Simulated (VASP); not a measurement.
# HoSb (Fm-3m) in VASP: notebook

HoSb is run at these levels: PBEsol; tasks: single point.

All numbers are computed with VASP 6.6.1; they aren't measurements. Logs are shortened: lines on timing, memory, paths and dates and some standing lists are left out, and cuts for length are marked.

### 1 The cell of the first run

The structure is cubic, space group Fm-3m (No. 225). The conventional cell has a = 6.078 Å, b = 6.078 Å, c = 6.078 Å, α = 90.00°, β = 90.00°, γ = 90.00°. Within 4.0 Å of Ho (site symmetry m-3m) lie 6 Sb at 3.04 Å. Sb (site symmetry m-3m) has 6 Ho at 3.04 Å within 4.0 Å.

### 2 Single point, PBEsol, collinear spin, ferromagnetic start

INCAR reads:

```
SYSTEM = HoSb
ALGO = Normal
EDIFF = 1E-6
ENCUT = 520
GGA = PS
ISIF = 2
ISMEAR = -1
ISPIN = 2
LASPH = .True.
LCHARG = .True.
LELF = .True.
LMAXMIX = 6
LORBIT = 11
LREAL = .False.
LVHAR = .True.
LWAVE = .False.
MAGMOM = 4 0
NBANDS = 24
NELM = 150
PREC = Accurate
SIGMA = 0.1
```

KPOINTS reads:

```
k-points
0
Gamma
  10 10 10
  0 0 0
```

POSCAR reads:

```
HoSb
1.0
    0.0000000000      3.0392424797      3.0392424797
    3.0392424797      0.0000000000      3.0392424797
    3.0392424797      3.0392424797      0.0000000000
Ho Sb
1 1
Direct
    0.0000000000      0.0000000000      0.0000000000
    0.5000000000      0.5000000000      0.5000000000
```

Potentials or basis: VASP PAW PBE potentials, release 64 (Ho, Sb).

Launch:

```
$ cat potpaw_PBE.64/Ho/POTCAR potpaw_PBE.64/Sb/POTCAR > POTCAR
$ mpirun -np 1 vasp_std > vasp.out
```

OUTCAR:

```text
SYSTEM = HoSb
   EDIFF = 1E-6
   ENCUT = 520
   GGA = PS
   ISIF = 2
   ISMEAR = -1
   ISPIN = 2
   LASPH = .True.
   LORBIT = 11
   LREAL = .False.
   NELM = 150
   PREC = Accurate

 ion  position               nearest neighbor table
   1  0.000  0.000  0.000-   2 3.04   2 3.04   2 3.04   2 3.04   2 3.04   2 3.04
   2  0.500  0.500  0.500-   1 3.04   1 3.04   1 3.04   1 3.04   1 3.04   1 3.04

  LATTYP: Found a face centered cubic cell.
 ALAT       =     6.0784849594

  Lattice vectors:

 A1 = (   0.0000000000,   3.0392424797,   3.0392424797)
 A2 = (   3.0392424797,   0.0000000000,   3.0392424797)
 A3 = (   3.0392424797,   3.0392424797,   0.0000000000)

Analysis of symmetry for initial positions (statically):
=====================================================================
 Subroutine PRICEL returns:
 Original cell was already a primitive cell.

 Routine SETGRP: Setting up the symmetry group for a
 face centered cubic supercell.

 Subroutine GETGRP returns: Found 48 space group operations
 (whereof 48 operations were pure point group operations)
 out of a pool of 48 trial point group operations.

The static configuration has the point symmetry O_h .

Analysis of symmetry for dynamics (positions and initial velocities):
=====================================================================
 Subroutine PRICEL returns:
 Original cell was already a primitive cell.

 Routine SETGRP: Setting up the symmetry group for a
 face centered cubic supercell.

 Subroutine GETGRP returns: Found 48 space group operations
 (whereof 48 operations were pure point group operations)
 out of a pool of 48 trial point group operations.

The dynamic configuration has the point symmetry O_h .

Analysis of structural, dynamic, and magnetic symmetry:
=====================================================================
 Subroutine PRICEL returns:
 Original cell was already a primitive cell.

 Routine SETGRP: Setting up the symmetry group for a
 face centered cubic supercell.

 Subroutine GETGRP returns: Found 48 space group operations
 (whereof 48 operations were pure point group operations)
 out of a pool of 48 trial point group operations.

The overall configuration has the point symmetry O_h .

 Subroutine INISYM returns: Found 48 space group operations
 (whereof 48 operations are pure point group operations),
 and found     1 'primitive' translations

[... 116 lines left out ...]
  Fermi-wavevector in a.u.,A,eV,Ry     =   1.266555  2.393441 21.825931  1.604161
  Thomas-Fermi vector in A             =   2.399749
   LORBIT       =     11    0 simple, 1 ext, 2 COOP (PROOUT), +10 PAW based schemes
   GGA     = PS    functional components
   LHFCALC =     F    Hartree Fock is set to
   AEXX    =    0.0000 exact exchange contribution
   IVDW    =     0    specifies the selected vdW correction
   LEPSILON=     F    determine dielectric tensor
   LRPA    =     F    only Hartree local field effects (RPA)
 spin polarized calculation
  energy-cutoff  :      520.00
  volume of cell :       56.15
 maximum number of plane-waves:      1524
   NGX = 15   NGY = 15   NGZ = 15

 number of electron      26.0000008 magnetization       3.7175033

 Free energy of the ion-electron system (eV)
  ---------------------------------------------------
  ext. energy  EPLUGINS =         0.00000000
  ---------------------------------------------------
  free energy    TOTEN  =       -13.40290114 eV

  energy without entropy =      -13.28294981  energy(sigma->0) =      -13.34292547

 E-fermi :   4.4856     XC(G=0): -10.3386

 val. band max:        4.4638440837   @ k =   0.1000   0.1000   0.0000
 cond. band min:       4.5034780289   @ k =   0.3000   0.3000   0.0000
 fundamental gap:      0.0396339452
 Fermi energy:         4.4855925751

 spin component 1

 k-point     1 :       0.0000    0.0000    0.0000
  band No.  band energies     occupation
      1     -43.5421      1.00000
      2     -18.4154      1.00000
      3     -18.4154      1.00000
      4     -18.4154      1.00000
      5      -5.2277      1.00000
      6       1.2025      1.00000
[... 637 lines left out ...]
     23      14.7483      0.00000
     24      15.6860      0.00000

 [... further k-points ...]

 spin component 2

 k-point     1 :       0.0000    0.0000    0.0000
  band No.  band energies     occupation
      1     -41.9197      1.00000
      2     -17.2640      1.00000
      3     -17.2639      1.00000
      4     -17.2639      1.00000
      5      -5.1862      1.00000
      6       4.0570      0.98643
[... 637 lines left out ...]
     23      14.8796      0.00000
     24      15.9900      0.00000

 [... further k-points ...]

------------------------ aborting loop because EDIFF is reached ----------------------------------------

  FORCE on cell =-STRESS in cart. coord.  units (eV):
  Direction    XX          YY          ZZ          XY          YZ          ZX
  --------------------------------------------------------------------------------------
  -------------------------------------------------------------------------------------
  Total        0.6149389      0.6149389      0.6149389     -0.0000000     -0.0000000      0.0000000
  in kB       17.5475518     17.5475518     17.5475518     -0.0000000     -0.0000000      0.0000000
  external PRESSURE =      17.5475518 kB  Pullay stress =       0.0000000 kB

 VOLUME and BASIS-vectors are now :
 -----------------------------------------------------------------------------
  energy-cutoff  :      520.00
  volume of cell :       56.15
      direct lattice vectors                 reciprocal lattice vectors
     0.000000000  3.039242480  3.039242480    -0.164514679  0.164514679  0.164514679
     3.039242480  0.000000000  3.039242480     0.164514679 -0.164514679  0.164514679
     3.039242480  3.039242480  0.000000000     0.164514679  0.164514679 -0.164514679

 POSITION                                       TOTAL-FORCE (eV/Angst)
 -----------------------------------------------------------------------------------
      0.00000      0.00000      0.00000        -0.000000      0.000000     -0.000000
      3.03924      3.03924      3.03924         0.000000     -0.000000      0.000000
 -----------------------------------------------------------------------------------
    total drift:                                0.000000     -0.000000     -0.000000

  FREE ENERGIE OF THE ION-ELECTRON SYSTEM (eV)
  ---------------------------------------------------
  free  energy   TOTEN  =       -13.4029011365 eV

  energy  without entropy=      -13.2829498078  energy(sigma->0) =      -13.34292547

 total charge

# of ion       s       p       d       f       tot
--------------------------------------------------
    1        2.062   5.734   0.482  10.213  18.492
    2        1.127   1.448   0.014   0.000   2.589
--------------------------------------------------
tot          3.190   7.182   0.496  10.213  21.081

 magnetization (x)

# of ion       s       p       d       f       tot
--------------------------------------------------
    1        0.003  -0.026   0.036   3.617   3.629
    2       -0.002  -0.010   0.001   0.000  -0.011
--------------------------------------------------
tot          0.000  -0.036   0.037   3.617   3.618
```

OSZICAR:

```text
N       E                     dE             d eps       ncg     rms          rms(c)
DAV:   1     0.138190952543E+03    0.13819E+03   -0.91716E+03  6600   0.521E+03
DAV:   2     0.627692132313E+01   -0.13191E+03   -0.12235E+03  6400   0.507E+02
DAV:   3    -0.106880421406E+02   -0.16965E+02   -0.16604E+02  6056   0.938E+01
[... 22 lines left out ...]
DAV:  26    -0.134018551838E+02    0.48656E-03   -0.52925E-05  7336   0.316E-01    0.218E-01
DAV:  27    -0.134026060628E+02   -0.75088E-03   -0.87985E-05  6584   0.288E-01    0.171E-01
DAV:  28    -0.134028937933E+02   -0.28773E-03   -0.11716E-04  7152   0.339E-01    0.145E-01
DAV:  29    -0.134029009720E+02   -0.71787E-05   -0.87561E-06  7440   0.206E-02    0.141E-01
DAV:  30    -0.134029011365E+02   -0.16448E-06   -0.25239E-07  3320   0.826E-03
   1 F= -.13402901E+02 E0= -.13342925E+02  d E =-.119951E+00  mag=     3.7179
```

stdout:

```text
POSCAR found type information on POSCAR HoSb
 POSCAR found :  2 types and       2 ions
 scaLAPACK will be used
 -----------------------------------------------------------------------------
|                                                                             |
|                                                                             |
|     You enforced a specific xc type in the INCAR file but a different       |
|     I HOPE YOU KNOW WHAT YOU ARE DOING!                                     |
|                                                                             |
 -----------------------------------------------------------------------------

 LDA part: xc-table for (Slater+PW92), standard interpolation
 POSCAR, INCAR and KPOINTS ok, starting setup
 FFT: planning ... GRIDC
 FFT: planning ... GRID_SOFT
 FFT: planning ... GRID
 WAVECAR not read
 entering main loop
```

It took 5.2 min on 1 thread of Oxide Virtual Turin-like, shared host; peak memory 0.25 GiB.

What came out:

```yaml
Free_energy: -13.4029 eV
Pressure: 1.8 GPa
Net_moment: 3.72 μB per cell
Site_moments: Ho +3.63; Sb -0.01 μB
Valence_electrons_inside_the_program's_atomic_spheres: Ho 18.49; Sb 2.59
```

Caveat: the magnetic or orbital state may not be the lowest; the PAW data sets were made with another functional, which shifts forces and pressure a little; spin-orbit coupling is left out, which moves the levels of the heavy elements; semilocal functionals describe open f shells poorly, which spoils levels, moments and volumes. The state reached can hang on the start; a lower one may exist.

### 3 Single point, PBEsol, collinear spin, ferromagnetic start

This run uses another cell than the first one, of 28.79 Å³/atom.

INCAR reads:

```
PREC = Accurate
ENCUT = 520
EDIFF = 1E-6
ISMEAR = -1
SIGMA = 0.1
LREAL = F
LASPH = T
NELM = 150
ALGO = Normal
ISIF = 2
LWAVE = F
LCHARG = F
ISPIN = 2
MAGMOM = 4 0
LORBIT = 11
LMAXMIX = 6
GGA = PS
NBANDS = 24
```

KPOINTS reads:

```
regular mesh
0
Gamma
  10 10 10
```

POSCAR reads:

```
HoSb
1.0
    0.0000000000      3.0650000000      3.0650000000
    3.0650000000      0.0000000000      3.0650000000
    3.0650000000      3.0650000000      0.0000000000
Ho Sb
1 1
Direct
    0.0000000000      0.0000000000      0.0000000000
    0.5000000000      0.5000000000      0.5000000000
```

Potentials or basis: VASP PAW PBE potentials, release 64 (Ho, Sb).

Launch:

```
$ cat potpaw_PBE.64/Ho/POTCAR potpaw_PBE.64/Sb/POTCAR > POTCAR
$ mpirun -np 1 vasp_std > vasp.out
```

Run time: 7.4 min. Hardware: 1 thread of Oxide Virtual Turin-like, shared host; peak memory 0.26 GiB.

Results (log left out):

```
Free energy                                           : -13.4135 eV
Pressure                                              : 0.4 GPa
Net moment                                            : 3.71 μB per cell
Site moments                                          : Ho +3.62; Sb -0.01 μB
Valence electrons inside the program's atomic spheres : Ho 18.48; Sb 2.58
```

Levels at points of the mesh, in eV from the Fermi level:
Spin up:
| k point | band 13 | band 14 | band 15 | band 16 | band 17 | band 18 |
| --- | --- | --- | --- | --- | --- | --- |
| (0.00, 0.00, 0.00) | 1.45 | 1.45 | 1.45 | 1.90 | 1.90 | 1.90 |
| (0.50, 0.00, 0.00) | -2.38 | -1.25 | -1.25 | 4.03 | 4.06 | 4.06 |
| (0.50, 0.50, 0.00) | -2.40 | -0.07 | -0.07 | 0.14 | 3.14 | 3.65 |
Spin down:
```csv
k point,band 7,band 8,band 9,band 10,band 11,band 12,band 13,band 14,band 15,band 16
"(0.00, 0.00, 0.00)",-0.43,-0.43,-0.16,-0.16,-0.16,0.54,1.84,1.84,1.84,2.14
"(0.50, 0.00, 0.00)",-1.15,-1.15,-0.49,-0.49,-0.43,0.19,0.23,0.23,0.61,4.24
"(0.50, 0.50, 0.00)",-0.77,-0.77,-0.49,-0.09,-0.09,0.21,0.32,0.58,0.58,0.63
```

Caveat: the magnetic or orbital state may not be the lowest; the PAW data sets were made with another functional, which shifts forces and pressure a little; spin-orbit coupling is left out, which moves the levels of the heavy elements; semilocal functionals describe open f shells poorly, which spoils levels, moments and volumes. The state reached can hang on the start; a lower one may exist.

### 4 Single point, PBEsol, collinear spin, ferromagnetic start

This run uses another cell than the first one, of 29.51 Å³/atom.

INCAR reads:

```
SYSTEM = HoSb
  PREC = Accurate
  ENCUT = 520
  EDIFF = 1E-6
  ISMEAR = -1
  SIGMA = 0.1
  LREAL = .False.
  LASPH = .True.
  NELM = 150
  ALGO = Normal
  ISIF = 2
  LWAVE = .False.
  LCHARG = .False.
  ISPIN = 2
  MAGMOM = 4 0
  LORBIT = 11
  LMAXMIX = 6
  GGA = PS
  NBANDS = 24
```

KPOINTS reads:

```
Automatic mesh
0
Gamma
  10 10 10
  0 0 0
```

POSCAR reads:

```
HoSb
1.0
    0.0000000000      3.0903317273      3.0903317273
    3.0903317273      0.0000000000      3.0903317273
    3.0903317273      3.0903317273      0.0000000000
Ho Sb
1 1
Direct
    0.0000000000      0.0000000000      0.0000000000
    0.5000000000      0.5000000000      0.5000000000
```

Launch:

```
$ cat potpaw_PBE.64/Ho/POTCAR potpaw_PBE.64/Sb/POTCAR > POTCAR
$ mpirun -np 1 vasp_std > vasp.out
```

It took 13 min on 1 thread of Oxide Virtual Turin-like, shared host; peak memory 0.3 GiB.

It converged, with:

```yaml
Free_energy: -13.4116 eV
Pressure: -0.9 GPa
Net_moment: 3.70 μB per cell
Site_moments: Ho +3.62; Sb -0.01 μB
Valence_electrons_inside_the_program's_atomic_spheres: Ho 18.46; Sb 2.56
```

Levels at points of the mesh, in eV from the Fermi level:
Spin up:
```tsv
k point	band 12	band 13	band 14	band 15	band 16	band 17	band 18	band 19
(0.00, 0.00, 0.00)	-2.38	1.40	1.40	1.40	1.92	1.92	1.92	2.66
(0.50, 0.00, 0.00)	-2.41	-2.38	-1.20	-1.20	3.98	4.03	4.03	4.06
(0.50, 0.50, 0.00)	-2.41	-2.36	-0.08	-0.08	0.21	3.03	3.62	4.84
```
Spin down:
```csv
k point,band 9,band 10,band 11,band 12,band 13,band 14
"(0.00, 0.00, 0.00)",-0.15,-0.15,-0.15,0.54,1.78,1.78
"(0.50, 0.00, 0.00)",-0.49,-0.49,-0.44,0.19,0.23,0.23
"(0.50, 0.50, 0.00)",-0.49,-0.10,-0.10,0.21,0.39,0.56
```

Caveat: the magnetic or orbital state may not be the lowest; the PAW data sets were made with another functional, which shifts forces and pressure a little; spin-orbit coupling is left out, which moves the levels of the heavy elements; semilocal functionals describe open f shells poorly, which spoils levels, moments and volumes. The state reached can hang on the start; a lower one may exist.

### 5 Overview

| cell | gap on the mesh (eV) | pressure (GPa) | moment (μB) |
| --- | --- | --- | --- |
| a = 4.298 Å, angles 60.0°, 2 atoms | none | 1.8 | 3.72 |
| a = 4.335 Å, angles 60.0°, 2 atoms | none | 0.4 | 3.71 |
| a = 4.370 Å, angles 60.0°, 2 atoms | none | -0.9 | 3.70 |

Alike in all rows: task single point; level PBEsol; potentials or basis VASP PAW PBE potentials, release 64 (Ho, Sb); spin collinear, ferromagnetic start; k mesh 10 × 10 × 10; cutoff (eV) 520; smearing fermi-dirac 0.1 eV.

Caveats: the magnetic or orbital state may not be the lowest; the PAW data sets were made with another functional, which shifts forces and pressure a little; spin-orbit coupling is left out, which moves the levels of the heavy elements; semilocal functionals describe open f shells poorly, which spoils levels, moments and volumes.

Total energies depend on the potentials used, so only differences within one code and one set of settings carry meaning.

The gap in the log of VASP goes by the Fermi energy; the results here count the filled bands.